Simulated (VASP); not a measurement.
# CsO2: convergence with the smearing and SCF threshold, part 2 of 3

How sensitive are energy, pressure and forces of CsO2 to the smearing and SCF threshold? The series runs use r2SCAN. The start is a cell from a database of measured crystal structures.

VASP 6.6.1; r2SCAN; plane waves and PAW (Cs_sv, O).

Still holding for the runs below: This run has no spin polarisation. Its electron count is odd, so without a moment it is a metal by construction. The k-mesh is coarse for a metal.

So far. Step 6 (Smearing: ISMEAR = 0, SIGMA = 0.5): Against the run before the energy at zero width moves by -28.84 meV an atom and the pressure by +0.23 GPa, after 14 cycles in 51 s. The entropy term T·S comes to 134.83 meV an atom in size.

## 7. Smearing: ISMEAR = 1, SIGMA = 0.01

INCAR

```
SYSTEM = CsO2
PREC = Accurate
ENCUT = 520
EDIFF = 1E-06
NELM = 100
ISMEAR = 1
SIGMA = 0.01
LREAL = .FALSE.
ALGO = Normal
METAGGA = R2SCAN
LASPH = .TRUE.
NBANDS = 16
LORBIT = 11
LWAVE = .FALSE.
LCHARG = .FALSE.
KPAR = 4
ISIF = 2
```

POSCAR

```
CsO2
1.0
   -2.2385000000      2.2385000000      3.6750000000
    2.2385000000     -2.2385000000      3.6750000000
    2.2385000000      2.2385000000     -3.6750000000
Cs O
1 2
Direct
    0.0000000000      0.0000000000      0.0000000000
    0.4189000000      0.4189000000      0.0000000000
    0.5811000000      0.5811000000      0.0000000000
```

KPOINTS

```
Automatic mesh
0
Gamma
7 7 7
0 0 0
```

Potentials, in the order of the species: Cs_sv and O (PBE family, release 64).

On the command line:

```sh
$ mpirun -np 4 vasp_std
```

What it wrote:

```text
[... set-up lines as in an earlier step ...]
 entering main loop
       N       E                     dE             d eps       ncg     rms          rms(c)
DAV:   1     0.101763174713E+03    0.10176E+03   -0.10518E+04  1280   0.116E+03
DAV:   2    -0.379955769751E+02   -0.13976E+03   -0.13686E+03  1688   0.243E+02
DAV:   3    -0.466569368313E+02   -0.86614E+01   -0.86028E+01  1496   0.669E+01
DAV:   4    -0.467254132868E+02   -0.68476E-01   -0.68085E-01  1744   0.626E+00
[...]
DAV:  12    -0.387222849046E+02   -0.76743E-05   -0.14705E-04  1728   0.102E-01    0.331E-02
DAV:  13    -0.387222934406E+02   -0.85360E-05   -0.13824E-04  1480   0.763E-02    0.654E-03
DAV:  14    -0.387222937361E+02   -0.29548E-06   -0.12047E-06  1360   0.962E-03
   1 F= -.38722294E+02 E0= -.38722245E+02  d E =-.146796E-03
```

It took 51 s on 4 MPI ranks of AMD EPYC 7R43, shared host; peak memory 0.83 GiB; 3.4 min of CPU time.

Parts of OUTCAR (step 7):

```text
  Total       -0.6345638     -0.6345638     11.3794079      0.0000000     -0.0000000     -0.0000000
  in kB      -13.8023925    -13.8023925    247.5133993      0.0000000     -0.0000000     -0.0000000
  external PRESSURE =      73.3028714 kB  Pullay stress =       0.0000000 kB

 POSITION                                       TOTAL-FORCE (eV/Angst)
 -----------------------------------------------------------------------------------
      0.00000      0.00000      0.00000         0.000000      0.000000     -0.000000
      0.00000      0.00000      3.07892         0.000000      0.000000    -10.536183
      0.00000      0.00000      4.27108        -0.000000     -0.000000     10.536183
 -----------------------------------------------------------------------------------
    total drift:                                0.000000      0.000000     -0.000000

  FREE ENERGIE OF THE ION-ELECTRON SYSTEM (eV)
  ---------------------------------------------------
  free  energy   TOTEN  =       -38.7222937361 eV

  energy  without entropy=      -38.7221469398  energy(sigma->0) =      -38.72224480

[... 2 parts as in an earlier step ...]

[... 1 further part left out ...]
[key lines of the parts left out:]
E-fermi :   1.1722
```

Against the first of the series the energy at zero width moves by +0.02 meV an atom while the pressure stays within 0.01 GPa, after 14 cycles in 51 s. The entropy term T·S comes to 0.05 meV an atom in size.

## 8. Smearing: ISMEAR = 1, SIGMA = 0.05

Edit INCAR of step 7 so:

```diff
@@ -6,3 +6,3 @@
 ISMEAR = 1
-SIGMA = 0.01
+SIGMA = 0.05
 LREAL = .FALSE.
```

POSCAR is that of step 7.

KPOINTS is that of step 7.

On the command line:

```sh
$ mpirun -np 4 vasp_std
```

What it wrote:

```text
[... set-up lines as in an earlier step ...]
 entering main loop
       N       E                     dE             d eps       ncg     rms          rms(c)
DAV:   1     0.101763167966E+03    0.10176E+03   -0.10518E+04  1280   0.116E+03
DAV:   2    -0.379956357431E+02   -0.13976E+03   -0.13687E+03  1688   0.243E+02
DAV:   3    -0.466565002470E+02   -0.86609E+01   -0.86042E+01  1496   0.669E+01
DAV:   4    -0.467256833508E+02   -0.69183E-01   -0.68513E-01  1744   0.627E+00
[...]
DAV:  12    -0.387225317029E+02   -0.88721E-05   -0.14615E-04  1736   0.101E-01    0.326E-02
DAV:  13    -0.387225398553E+02   -0.81524E-05   -0.13780E-04  1464   0.752E-02    0.674E-03
DAV:  14    -0.387225402374E+02   -0.38204E-06   -0.13296E-06  1312   0.103E-02
   1 F= -.38722540E+02 E0= -.38722460E+02  d E =-.239691E-03
```

Wall time 51 s (4 MPI ranks); peak memory 0.83 GiB.

From OUTCAR (step 8):

```text
  Total       -0.6309841     -0.6309841     11.3704283      0.0000000     -0.0000000      0.0000000
  in kB      -13.7245298    -13.7245298    247.3180842      0.0000000     -0.0000000      0.0000000
  external PRESSURE =      73.2896749 kB  Pullay stress =       0.0000000 kB

 POSITION                                       TOTAL-FORCE (eV/Angst)
 -----------------------------------------------------------------------------------
      0.00000      0.00000      0.00000         0.000000      0.000000     -0.000000
      0.00000      0.00000      3.07892        -0.000000     -0.000000    -10.534777
      0.00000      0.00000      4.27108         0.000000      0.000000     10.534777
 -----------------------------------------------------------------------------------
    total drift:                                0.000000      0.000000     -0.000000

  FREE ENERGIE OF THE ION-ELECTRON SYSTEM (eV)
  ---------------------------------------------------
  free  energy   TOTEN  =       -38.7225402374 eV

  energy  without entropy=      -38.7223005459  energy(sigma->0) =      -38.72246034

[... 2 parts as in an earlier step ...]

[... 1 further part left out ...]
[key lines of the parts left out:]
E-fermi :   1.1742
```

Against the run before the energy at zero width moves by -0.07 meV an atom while the pressure stays within 0.01 GPa, after 14 cycles in 51 s. The entropy term T·S comes to 0.08 meV an atom in size.

## 9. Smearing: ISMEAR = 1, SIGMA = 0.1

Edit INCAR of step 8 so:

```diff
@@ -6,3 +6,3 @@
 ISMEAR = 1
-SIGMA = 0.05
+SIGMA = 0.1
 LREAL = .FALSE.
```

POSCAR is that of step 8.

KPOINTS is that of step 8.

On the command line:

```sh
$ mpirun -np 4 vasp_std
```

What it wrote:

```text
[... set-up lines as in an earlier step ...]
 entering main loop
       N       E                     dE             d eps       ncg     rms          rms(c)
DAV:   1     0.101762792543E+03    0.10176E+03   -0.10518E+04  1280   0.116E+03
DAV:   2    -0.379958232336E+02   -0.13976E+03   -0.13688E+03  1688   0.243E+02
DAV:   3    -0.466616326644E+02   -0.86658E+01   -0.86050E+01  1496   0.669E+01
DAV:   4    -0.467316312975E+02   -0.69999E-01   -0.69425E-01  1744   0.629E+00
[...]
DAV:  12    -0.387244566745E+02   -0.11144E-04   -0.14368E-04  1752   0.100E-01    0.324E-02
DAV:  13    -0.387244641479E+02   -0.74733E-05   -0.13409E-04  1456   0.736E-02    0.692E-03
DAV:  14    -0.387244647162E+02   -0.56834E-06   -0.19314E-06  1296   0.128E-02
   1 F= -.38724465E+02 E0= -.38721837E+02  d E =-.788361E-02
```

Run time: 51 s. Hardware: 4 MPI ranks; peak memory 0.84 GiB; 3.3 min of CPU time.

Parts of OUTCAR (step 9):

```text
  Total       -0.6261522     -0.6261522     11.4003797      0.0000000      0.0000000      0.0000000
  in kB      -13.6194318    -13.6194318    247.9695569      0.0000000      0.0000000      0.0000000
  external PRESSURE =      73.5768978 kB  Pullay stress =       0.0000000 kB

 POSITION                                       TOTAL-FORCE (eV/Angst)
 -----------------------------------------------------------------------------------
      0.00000      0.00000      0.00000         0.000000      0.000000      0.000000
      0.00000      0.00000      3.07892         0.000000      0.000000    -10.538763
      0.00000      0.00000      4.27108        -0.000000     -0.000000     10.538763
 -----------------------------------------------------------------------------------
    total drift:                                0.000000      0.000000     -0.000000

  FREE ENERGIE OF THE ION-ELECTRON SYSTEM (eV)
  ---------------------------------------------------
  free  energy   TOTEN  =       -38.7244647162 eV

  energy  without entropy=      -38.7165811045  energy(sigma->0) =      -38.72183685

[... 2 parts as in an earlier step ...]

[... 1 further part left out ...]
[key lines of the parts left out:]
E-fermi :   1.1771
```

Against the run before the energy at zero width moves by +0.21 meV an atom and the pressure by +0.03 GPa, after 14 cycles in 51 s. The entropy term T·S comes to 2.63 meV an atom in size.

## 10. Smearing: ISMEAR = 1, SIGMA = 0.2

Edit INCAR of step 9 so:

```diff
@@ -6,3 +6,3 @@
 ISMEAR = 1
-SIGMA = 0.1
+SIGMA = 0.2
 LREAL = .FALSE.
```

POSCAR is that of step 9.

KPOINTS is that of step 9.

On the command line:

```sh
$ mpirun -np 4 vasp_std
```

What it wrote:

```text
[... set-up lines as in an earlier step ...]
 entering main loop
       N       E                     dE             d eps       ncg     rms          rms(c)
DAV:   1     0.101761295199E+03    0.10176E+03   -0.10518E+04  1280   0.116E+03
DAV:   2    -0.379962754956E+02   -0.13976E+03   -0.13689E+03  1688   0.243E+02
DAV:   3    -0.466822032443E+02   -0.86859E+01   -0.86122E+01  1496   0.669E+01
DAV:   4    -0.467531250650E+02   -0.70922E-01   -0.70394E-01  1744   0.630E+00
[...]
DAV:  12    -0.387386701170E+02   -0.12508E-04   -0.13937E-04  1736   0.985E-02    0.323E-02
DAV:  13    -0.387386772213E+02   -0.71043E-05   -0.13172E-04  1448   0.727E-02    0.699E-03
DAV:  14    -0.387386779339E+02   -0.71258E-06   -0.25315E-06  1304   0.147E-02
   1 F= -.38738678E+02 E0= -.38726223E+02  d E =-.373650E-01
```

The job ended after 51 s (4 MPI ranks; peak memory 0.83 GiB; 3.3 min of CPU time).

From OUTCAR (step 10):

```text
  Total       -0.6295689     -0.6295689     11.4866415      0.0000000      0.0000000      0.0000000
  in kB      -13.6937469    -13.6937469    249.8458358      0.0000000      0.0000000      0.0000000
  external PRESSURE =      74.1527807 kB  Pullay stress =       0.0000000 kB

 POSITION                                       TOTAL-FORCE (eV/Angst)
 -----------------------------------------------------------------------------------
      0.00000      0.00000      0.00000        -0.000000     -0.000000     -0.000000
      0.00000      0.00000      3.07892         0.000000      0.000000    -10.554370
      0.00000      0.00000      4.27108        -0.000000     -0.000000     10.554370
 -----------------------------------------------------------------------------------
    total drift:                                0.000000      0.000000     -0.000000

  FREE ENERGIE OF THE ION-ELECTRON SYSTEM (eV)
  ---------------------------------------------------
  free  energy   TOTEN  =       -38.7386779339 eV

  energy  without entropy=      -38.7013128840  energy(sigma->0) =      -38.72622292

[... 2 parts as in an earlier step ...]

[... 1 further part left out ...]
[key lines of the parts left out:]
E-fermi :   1.1922
```

Against the run before the energy at zero width moves by -1.46 meV an atom and the pressure by +0.06 GPa, after 14 cycles in 51 s. The entropy term T·S comes to 12.46 meV an atom in size.

## 11. Smearing: ISMEAR = 1, SIGMA = 0.5

Edit INCAR of step 10 so:

```diff
@@ -6,3 +6,3 @@
 ISMEAR = 1
-SIGMA = 0.2
+SIGMA = 0.5
 LREAL = .FALSE.
```

POSCAR is that of step 10.

KPOINTS is that of step 10.

On the command line:

```sh
$ mpirun -np 4 vasp_std
```

What it wrote:

```text
[... set-up lines as in an earlier step ...]
 entering main loop
       N       E                     dE             d eps       ncg     rms          rms(c)
DAV:   1     0.101763515212E+03    0.10176E+03   -0.10518E+04  1280   0.116E+03
DAV:   2    -0.380104576296E+02   -0.13977E+03   -0.13689E+03  1688   0.243E+02
DAV:   3    -0.467750661851E+02   -0.87646E+01   -0.86458E+01  1496   0.669E+01
DAV:   4    -0.468464814140E+02   -0.71415E-01   -0.71113E-01  1744   0.632E+00
[...]
DAV:  12    -0.388142131019E+02   -0.14410E-04   -0.12571E-04  1744   0.939E-02    0.328E-02
DAV:  13    -0.388142194596E+02   -0.63576E-05   -0.13108E-04  1448   0.722E-02    0.700E-03
DAV:  14    -0.388142203731E+02   -0.91349E-06   -0.30625E-06  1312   0.162E-02
   1 F= -.38814220E+02 E0= -.38764288E+02  d E =-.149797E+00
```

Elapsed: 51 s, on 4 MPI ranks; peak memory 0.82 GiB; 3.3 min of CPU time.

Parts of OUTCAR (step 11):

```text
  Total       -0.6152421     -0.6152421     11.6794426      0.0000000     -0.0000000      0.0000000
  in kB      -13.3821256    -13.3821256    254.0394528      0.0000000     -0.0000000      0.0000000
  external PRESSURE =      75.7584005 kB  Pullay stress =       0.0000000 kB

 POSITION                                       TOTAL-FORCE (eV/Angst)
 -----------------------------------------------------------------------------------
      0.00000      0.00000      0.00000         0.000000      0.000000      0.000000
      0.00000      0.00000      3.07892        -0.000000     -0.000000    -10.599655
      0.00000      0.00000      4.27108        -0.000000     -0.000000     10.599655
 -----------------------------------------------------------------------------------
    total drift:                                0.000000      0.000000     -0.000000

  FREE ENERGIE OF THE ION-ELECTRON SYSTEM (eV)
  ---------------------------------------------------
  free  energy   TOTEN  =       -38.8142203731 eV

  energy  without entropy=      -38.6644237316  energy(sigma->0) =      -38.76428816

[... 2 parts as in an earlier step ...]

[... 1 further part left out ...]
[key lines of the parts left out:]
E-fermi :   1.2665
```

Against the run before the energy at zero width moves by -12.69 meV an atom and the pressure by +0.16 GPa, after 14 cycles in 51 s. The entropy term T·S comes to 49.93 meV an atom in size.

## 12. Smearing: ISMEAR = -5

Edit INCAR of step 11 so:

```diff
@@ -5,4 +5,4 @@
 NELM = 100
-ISMEAR = 1
-SIGMA = 0.5
+ISMEAR = -5
+SIGMA = 0.05
 LREAL = .FALSE.
```

POSCAR is that of step 11.

KPOINTS is that of step 11.

On the command line:

```sh
$ mpirun -np 4 vasp_std
```

What it wrote:

```text
[... set-up lines as in an earlier step ...]
 entering main loop
       N       E                     dE             d eps       ncg     rms          rms(c)
DAV:   1     0.101752484966E+03    0.10175E+03   -0.10518E+04  1280   0.116E+03
DAV:   2    -0.380094195244E+02   -0.13976E+03   -0.13707E+03  1688   0.243E+02
DAV:   3    -0.466568948078E+02   -0.86475E+01   -0.86003E+01  1496   0.668E+01
DAV:   4    -0.467261011616E+02   -0.69206E-01   -0.68961E-01  1744   0.628E+00
[...]
DAV:  12    -0.387236638243E+02   -0.80550E-05   -0.14822E-04  1720   0.103E-01    0.332E-02
DAV:  13    -0.387236729182E+02   -0.90940E-05   -0.13921E-04  1488   0.765E-02    0.657E-03
DAV:  14    -0.387236730501E+02   -0.13190E-06   -0.11845E-06  1352   0.962E-03
   1 F= -.38723673E+02 E0= -.38723673E+02  d E =0.000000E+00
 -----------------------------------------------------------------------------
|                                                                             |
|           W    W    AA    RRRRR   N    N  II  N    N   GGGG   !!!           |
|           W    W   A  A   R    R  NN   N  II  NN   N  G    G  !!!           |
|           W    W  A    A  R    R  N N  N  II  N N  N  G       !!!           |
|           W WW W  AAAAAA  RRRRR   N  N N  II  N  N N  G  GGG   !            |
|           WW  WW  A    A  R   R   N   NN  II  N   NN  G    G                |
|           W    W  A    A  R    R  N    N  II  N    N   GGGG   !!!           |
|                                                                             |
|     Tetrahedron method does not include variations of the Fermi             |
|     occupations, so forces and stress will be inaccurate. We suggest        |
|     using a different smearing scheme ISMEAR = 1 or 2 for metals in         |
|     relaxations.                                                            |
|                                                                             |
 -----------------------------------------------------------------------------
```

The job ended after 51 s (4 MPI ranks; peak memory 0.83 GiB; 3.3 min of CPU time).

Parts of OUTCAR (step 12):

```text
  Total       -0.6228977     -0.6228977     11.3513156      0.0000000     -0.0000000      0.0000000
  in kB      -13.5486416    -13.5486416    246.9023638      0.0000000     -0.0000000      0.0000000
  external PRESSURE =      73.2683602 kB  Pullay stress =       0.0000000 kB

 POSITION                                       TOTAL-FORCE (eV/Angst)
 -----------------------------------------------------------------------------------
      0.00000      0.00000      0.00000         0.000000      0.000000      0.000000
      0.00000      0.00000      3.07892         0.000000      0.000000    -10.534417
      0.00000      0.00000      4.27108        -0.000000     -0.000000     10.534417
 -----------------------------------------------------------------------------------
    total drift:                                0.000000      0.000000     -0.000000

  FREE ENERGIE OF THE ION-ELECTRON SYSTEM (eV)
  ---------------------------------------------------
  free  energy   TOTEN  =       -38.7236730501 eV

  energy  without entropy=      -38.7236730501  energy(sigma->0) =      -38.72367305

[... 2 parts as in an earlier step ...]

[... 1 further part left out ...]
[key lines of the parts left out:]
E-fermi :   1.1622
```

With tetrahedra the forces and stress of a metal are not exact derivatives of the energy.

Against the first of the series the energy at zero width moves by -0.46 meV an atom while the pressure stays within 0.01 GPa, after 14 cycles in 51 s.

## 13. The smearing series as a table

This step: convergence of r2SCAN results with the smearing; plane waves and PAW (VASP 6.6.1).

No new run; the numbers come from the runs before.

One cell and one 7×7×7 mesh. Free energy against width, by row:

```
Gaussian width σ (eV)  free energy less that at the narrowest width (meV/atom)
                 0.01                                                        0
                 0.05                                                    -2.17
                  0.1                                                    -8.41
                  0.2                                                    -27.4
                  0.5                                                   -102.1
```

Differences are taken from the run with ISMEAR = 0, SIGMA = 0.01. Results of the series, by row:

```
                 setting     status  energy less the reference (meV/atom)  pressure (GPa)  largest force difference (meV/Å)  SCF cycles  wall time (s)
ISMEAR = 0, SIGMA = 0.01  converged                                     0            7.33                                 0          14             51
ISMEAR = 0, SIGMA = 0.05  converged                              -0.08174            7.36                             3.763          14             51
 ISMEAR = 0, SIGMA = 0.1  converged                               -0.7723           7.422                             19.16          14             51
 ISMEAR = 0, SIGMA = 0.2  converged                                -5.988            7.53                             50.25          14             51
 ISMEAR = 0, SIGMA = 0.5  converged                                -34.82           7.765                               120          14             51
ISMEAR = 1, SIGMA = 0.01  converged                               0.01891            7.33                             0.618          14             51
ISMEAR = 1, SIGMA = 0.05  converged                              -0.05293           7.329                             2.024          14             51
 ISMEAR = 1, SIGMA = 0.1  converged                                0.1549           7.358                             1.962          14             51
 ISMEAR = 1, SIGMA = 0.2  converged                                -1.307           7.415                             17.57          14             51
 ISMEAR = 1, SIGMA = 0.5  converged                                   -14           7.576                             62.85          14             51
             ISMEAR = -5  converged                               -0.4572           7.327                             2.384          14             51
```

[end of part 2 of 3]

[Lines on the potential files, build, host, timing and source positions are cut from VASP's logs without a mark.]

[Logs are printed without paths, hosts, clocks, repeated set-up lines and the standing remarks that a program may print on its own settings, such as how far it seeks lower states.]

[Hosts, paths, dates, database ids (printed as entryN), source tags and the programs' standing remarks are cut or masked in the printed files.]

[A measured line is paired with the nearest computed mode of its activity, which favours agreement.]

[In band tables of VASP the shares of atoms and orbitals are scaled to a sum of 1 inside the atoms' spheres.]
